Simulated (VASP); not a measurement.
# Pt2W (Immm) in VASP: a series of runs, part 2 of 2

VASP 6.6.1. Earlier steps stand in the parts before.

### Step 3. Single point, PBEsol+D3(BJ)

This run uses another cell than the first one, of 14.70 Å³/atom.

INCAR reads:

```
SYSTEM = Pt2W
PREC = Accurate
ENCUT = 520
EDIFF = 1E-6
ISMEAR = -1
SIGMA = 0.05
LREAL = .False.
LASPH = .True.
NELM = 80
ALGO = Fast
ISIF = 2
LWAVE = .False.
LCHARG = .True.
GGA = PS
IVDW = 12
LELF = .True.
LVHAR = .True.
NBANDS = 24
```

KPOINTS reads:

```
Automatic mesh
0
Gamma
  12 12 12
  0 0 0
```

POSCAR reads:

```
Pt2W
1.0
   -1.3739468981      1.9538149207      4.1077122102
    1.3739468981     -1.9538149207      4.1077122102
    1.3739468981      1.9538149207     -4.1077122102
Pt W
2 1
Direct
    0.3365193129      0.3365193129      0.0000000000
    0.6634806871      0.6634806871      0.0000000000
    0.0000000000      0.0000000000      0.0000000000
```

Potentials or basis: VASP PAW PBE potentials, release 64 (Pt, W_sv).

The run is started by

```sh
> cat potpaw_PBE.64/Pt/POTCAR potpaw_PBE.64/W_sv/POTCAR > POTCAR
> mpirun -np 1 vasp_std > vasp.out
```

It took 7.7 min on 1 thread of Intel Xeon Platinum 8375C at 2.90GHz (Ice Lake), shared host; peak memory 0.43 GiB.

It converged, with:

- Free energy: -31.1877 eV
- Pressure: -2.4 GPa
- Largest force: 0.014 eV/Å
- Band gap on the k mesh: zero (bands 17 and 18 overlap by 2.36 eV)
- Dispersion energy per atom: -0.781 eV

Forces in eV/Å, atoms in the order of the input:
```
Pt   0.000  0.000 -0.014
Pt   0.000  0.000  0.014
W    0.000  0.000  0.000
```

Levels at points of the mesh, in eV from the Fermi level:
```csv
k point,band 14,band 15,band 16,band 17,band 18,band 19,band 20,band 21
"(0.00, 0.00, 0.00)",-2.63,-2.32,-2.24,-1.35,-0.80,1.47,2.64,4.04
"(0.50, 0.00, 0.00)",-2.45,-2.33,-1.71,-1.13,-0.71,0.92,1.71,2.32
"(0.00, 0.50, 0.00)",-1.74,0.13,0.46,0.83,1.55,1.75,1.90,2.54
"(0.50, 0.50, 0.00)",-2.82,-0.74,-0.68,-0.48,0.65,1.32,3.27,5.02
"(0.50, 0.50, 0.50)",-2.35,-2.13,-1.96,-1.02,1.57,1.92,1.97,2.44
```

Caveat: three body term missing; the PAW data sets were made with another functional, which shifts forces and pressure a little; spin-orbit coupling is left out, which moves the levels of the heavy elements.

### Step 4. Single point, PBEsol+D4

This run uses another cell than the first one, of 14.77 Å³/atom.

INCAR reads:

```
SYSTEM = Pt2W
ALGO     = Fast           ! electronic algorithm
EDIFF    = 1E-7           ! SCF threshold, eV
ENCUT    = 520            ! plane-wave cutoff, eV
GGA      = PS             ! functional
ISIF     = 2              ! what is computed and relaxed
ISMEAR   = -1             ! smearing method
IVDW     = 13             ! dispersion correction
LASPH    = .True.         ! aspherical terms in the spheres
LCHARG   = .True.         ! write CHGCAR
LELF     = .True.         ! ELF
LREAL    = .False.        ! projectors in reciprocal space
LVHAR    = .True.       
LWAVE    = .False.        ! write WAVECAR
NBANDS   = 24             ! bands
NELM     = 60             ! most SCF steps
PREC     = Accurate       ! precision mode
SIGMA    = 0.05           ! smearing width, eV
```

KPOINTS reads:

```
k-points
0
Gamma
  12 12 12
  0 0 0
```

POSCAR reads:

```
Pt2W
1.0
   -1.3761379867      1.9567272116      4.1138002336
    1.3761379867     -1.9567272116      4.1138002336
    1.3761379867      1.9567272116     -4.1138002336
Pt W
2 1
Direct
    0.3365488998      0.3365488998      0.0000000000
    0.6634511002      0.6634511002      0.0000000000
    0.0000000000      0.0000000000      0.0000000000
```

The run is started by

```sh
> cat potpaw_PBE.64/Pt/POTCAR potpaw_PBE.64/W_sv/POTCAR > POTCAR
> mpirun -np 1 vasp_std > vasp.out
```

Wall time 9.2 min (1 thread of Intel Xeon Platinum 8375C at 2.90GHz (Ice Lake), shared host); peak memory 0.43 GiB.

Results (log left out):

| Item | Value |
| --- | --- |
| Free energy | -30.2206 eV |
| Pressure | 0.1 GPa |
| Largest force | 0.012 eV/Å |
| Band gap on the k mesh | zero (bands 17 and 18 overlap by 2.34 eV) |
| Dispersion energy per atom | -0.456 eV |

Forces in eV/Å, atoms in the order of the input:
```
Pt   0.000  0.000 -0.012
Pt   0.000  0.000  0.012
W    0.000  0.000  0.000
```

Levels at points of the mesh, in eV from the Fermi level:
```csv
k point,band 14,band 15,band 16,band 17,band 18,band 19,band 20,band 21
"(0.00, 0.00, 0.00)",-2.61,-2.30,-2.23,-1.35,-0.80,1.46,2.62,4.02
"(0.50, 0.00, 0.00)",-2.44,-2.32,-1.71,-1.13,-0.70,0.92,1.70,2.31
"(0.00, 0.50, 0.00)",-1.73,0.13,0.45,0.82,1.54,1.74,1.89,2.52
"(0.50, 0.50, 0.00)",-2.80,-0.74,-0.68,-0.47,0.65,1.31,3.25,4.99
"(0.50, 0.50, 0.50)",-2.33,-2.11,-1.94,-1.01,1.57,1.90,1.95,2.42
```

Caveat: the PAW data sets were made with another functional, which shifts forces and pressure a little; spin-orbit coupling is left out, which moves the levels of the heavy elements.

### Step 5. Single point, PBEsol

This run uses another cell than the first one, of 14.97 Å³/atom.

INCAR reads:

```
SYSTEM = Pt2W
  PREC = Accurate
  ENCUT = 520
  EDIFF = 1E-7
  ISMEAR = -1
  SIGMA = 0.05
  LREAL = .FALSE.
  LASPH = .TRUE.
  NELM = 60
  ALGO = Fast
  ISIF = 2
  LWAVE = .FALSE.
  LCHARG = .TRUE.
  GGA = PS
  LELF = .TRUE.
  LVHAR = .TRUE.
  NBANDS = 24
```

KPOINTS reads:

```
regular mesh
0
G
  12 12 12
  0 0 0
```

POSCAR reads:

```
Pt2W
1.0
   -1.3826429477      1.9647905830      4.1324404091
    1.3826429477     -1.9647905830      4.1324404091
    1.3826429477      1.9647905830     -4.1324404091
Pt W
2 1
Direct
    0.3366929371      0.3366929371      0.0000000000
    0.6633070629      0.6633070629      0.0000000000
    0.0000000000      0.0000000000      0.0000000000
```

The run is started by

```sh
> cat potpaw_PBE.64/Pt/POTCAR potpaw_PBE.64/W_sv/POTCAR > POTCAR
> mpirun -np 1 vasp_std > vasp.out
```

Run time: 12 min. Hardware: 1 thread of Intel Xeon Platinum 8375C at 2.90GHz (Ice Lake), shared host; peak memory 0.43 GiB.

Results (log left out):

```
Free energy            : -28.8608 eV
Pressure               : 0.1 GPa
Largest force          : 0.013 eV/Å
Band gap on the k mesh : zero (bands 17 and 18 overlap by 2.30 eV)
```

Forces in eV/Å, atoms in the order of the input:
```
Pt   0.000  0.000 -0.013
Pt   0.000  0.000  0.013
W    0.000  0.000  0.000
```

Levels at points of the mesh, in eV from the Fermi level:
| k point | band 13 | band 14 | band 15 | band 16 | band 17 | band 18 | band 19 | band 20 | band 21 | band 22 |
| --- | --- | --- | --- | --- | --- | --- | --- | --- | --- | --- |
| (0.00, 0.00, 0.00) | -3.18 | -2.57 | -2.27 | -2.18 | -1.34 | -0.78 | 1.44 | 2.58 | 3.97 | 6.16 |
| (0.50, 0.00, 0.00) | -3.24 | -2.39 | -2.29 | -1.69 | -1.12 | -0.68 | 0.91 | 1.66 | 2.27 | 2.68 |
| (0.00, 0.50, 0.00) | -2.14 | -1.71 | 0.14 | 0.43 | 0.81 | 1.52 | 1.70 | 1.85 | 2.48 | 5.87 |
| (0.50, 0.50, 0.00) | -2.82 | -2.75 | -0.72 | -0.68 | -0.46 | 0.63 | 1.28 | 3.19 | 4.90 | 6.22 |
| (0.50, 0.50, 0.50) | -3.20 | -2.30 | -2.06 | -1.91 | -1.01 | 1.56 | 1.86 | 1.90 | 2.37 | 2.93 |

Caveat: the PAW data sets were made with another functional, which shifts forces and pressure a little; spin-orbit coupling is left out, which moves the levels of the heavy elements.

### Step 6. Single point, PBEsol+D3(BJ)

This run uses another cell than the first one, of 15.22 Å³/atom.

INCAR reads:

```
PREC = Accurate
ENCUT = 520
EDIFF = 1E-6
ISMEAR = -1
SIGMA = 0.05
LREAL = F
LASPH = T
NELM = 80
ALGO = Fast
ISIF = 2
LWAVE = F
LCHARG = F
GGA = PS
IVDW = 12
NBANDS = 24
```

KPOINTS reads:

```
regular mesh
0
Gamma
  12 12 12
```

POSCAR reads:

```
Pt2W
1.0
   -1.3863662500      1.9822029900      4.1532628050
    1.3863662500     -1.9822029900      4.1532628050
    1.3863662500      1.9822029900     -4.1532628050
Pt W
2 1
Direct
    0.3367753000      0.3367753000      0.0000000000
    0.6632247000      0.6632247000      0.0000000000
    0.0000000000      0.0000000000      0.0000000000
```

Potentials or basis: VASP PAW PBE potentials, release 64 (Pt, W_sv).

The run is started by

```sh
> cat potpaw_PBE.64/Pt/POTCAR potpaw_PBE.64/W_sv/POTCAR > POTCAR
> mpirun -np 1 vasp_std > vasp.out
```

Run time: 8.3 min. Hardware: 1 thread of Intel Xeon Platinum 8375C at 2.90GHz (Ice Lake), shared host; peak memory 0.44 GiB.

Results (log left out):

* Free energy: -31.1111 eV
* Pressure: -13.2 GPa
* Largest force: 0.005 eV/Å
* Band gap on the k mesh: zero (bands 17 and 18 overlap by 2.28 eV)
* Dispersion energy per atom: -0.754 eV

Forces on the atoms (eV/Å):
```
Pt   0.000  0.000  0.005
Pt   0.000  0.000 -0.005
W    0.000  0.000  0.000
```

Stress tensor (GPa, compression positive):
```
-12.22   0.00   0.00
  0.00 -13.97   0.00
  0.00   0.00 -13.27
```

Levels at points of the mesh, in eV from the Fermi level:
| k point | band 13 | band 14 | band 15 | band 16 | band 17 | band 18 | band 19 | band 20 | band 21 | band 22 |
| --- | --- | --- | --- | --- | --- | --- | --- | --- | --- | --- |
| (0.00, 0.00, 0.00) | -3.14 | -2.50 | -2.19 | -2.14 | -1.31 | -0.81 | 1.45 | 2.54 | 3.90 | 6.06 |
| (0.50, 0.00, 0.00) | -3.13 | -2.37 | -2.21 | -1.68 | -1.10 | -0.66 | 0.89 | 1.61 | 2.23 | 2.63 |
| (0.00, 0.50, 0.00) | -2.11 | -1.69 | 0.14 | 0.43 | 0.76 | 1.54 | 1.66 | 1.85 | 2.40 | 5.79 |
| (0.50, 0.50, 0.00) | -2.73 | -2.70 | -0.67 | -0.66 | -0.45 | 0.63 | 1.22 | 3.11 | 4.84 | 6.11 |
| (0.50, 0.50, 0.50) | -3.10 | -2.23 | -2.05 | -1.84 | -1.00 | 1.49 | 1.80 | 1.84 | 2.34 | 2.87 |

Caveat: three body term missing; the cell stands under tension; the PAW data sets were made with another functional, which shifts forces and pressure a little; spin-orbit coupling is left out, which moves the levels of the heavy elements.

### Step 7. Overview

| level | cell | further INCAR settings | gap on the mesh (eV) | pressure (GPa) | largest force (eV/Å) |
| --- | --- | --- | --- | --- | --- |
| PBEsol+D3(BJ) | a = 4.740 Å, angles 146.4, 131.4, 60.4°, 3 atoms, atomic positions A | ALGO = Fast; EDIFF = 1e-06; NBANDS = 24 | none | 0.2 | 0.01 |
| PBEsol+D3(BJ) | a = 4.752 Å, angles 146.4, 131.4, 60.4°, 3 atoms, atomic positions B | ALGO = Fast; EDIFF = 1e-06; NBANDS = 24 | none | -2.4 | 0.01 |
| PBEsol+D4 | a = 4.759 Å, angles 146.4, 131.4, 60.4°, 3 atoms, atomic positions B | ALGO = Fast; EDIFF = 1e-07; NBANDS = 24 | none | 0.1 | 0.01 |
| PBEsol | a = 4.780 Å, angles 146.4, 131.5, 60.3°, 3 atoms, atomic positions C | ALGO = Fast; EDIFF = 1e-07; NBANDS = 24 | none | 0.1 | 0.01 |
| PBEsol+D3(BJ) | a = 4.806 Å, angles 146.5, 131.3, 60.4°, 3 atoms, atomic positions D | ALGO = Fast; EDIFF = 1e-06; NBANDS = 24 | none | -13.2 | - |

Alike in all rows: task single point; potentials or basis VASP PAW PBE potentials, release 64 (Pt, W_sv); no spin polarisation; k mesh 12 × 12 × 12; cutoff (eV) 520; smearing fermi-dirac 0.05 eV.

Caveats: the PAW data sets were made with another functional, which shifts forces and pressure a little; spin-orbit coupling is left out, which moves the levels of the heavy elements; three body term missing (at least some runs); the cell stands under tension (at least some runs).

Total energies depend on the potentials used, so only differences within one code and one set of settings carry meaning.
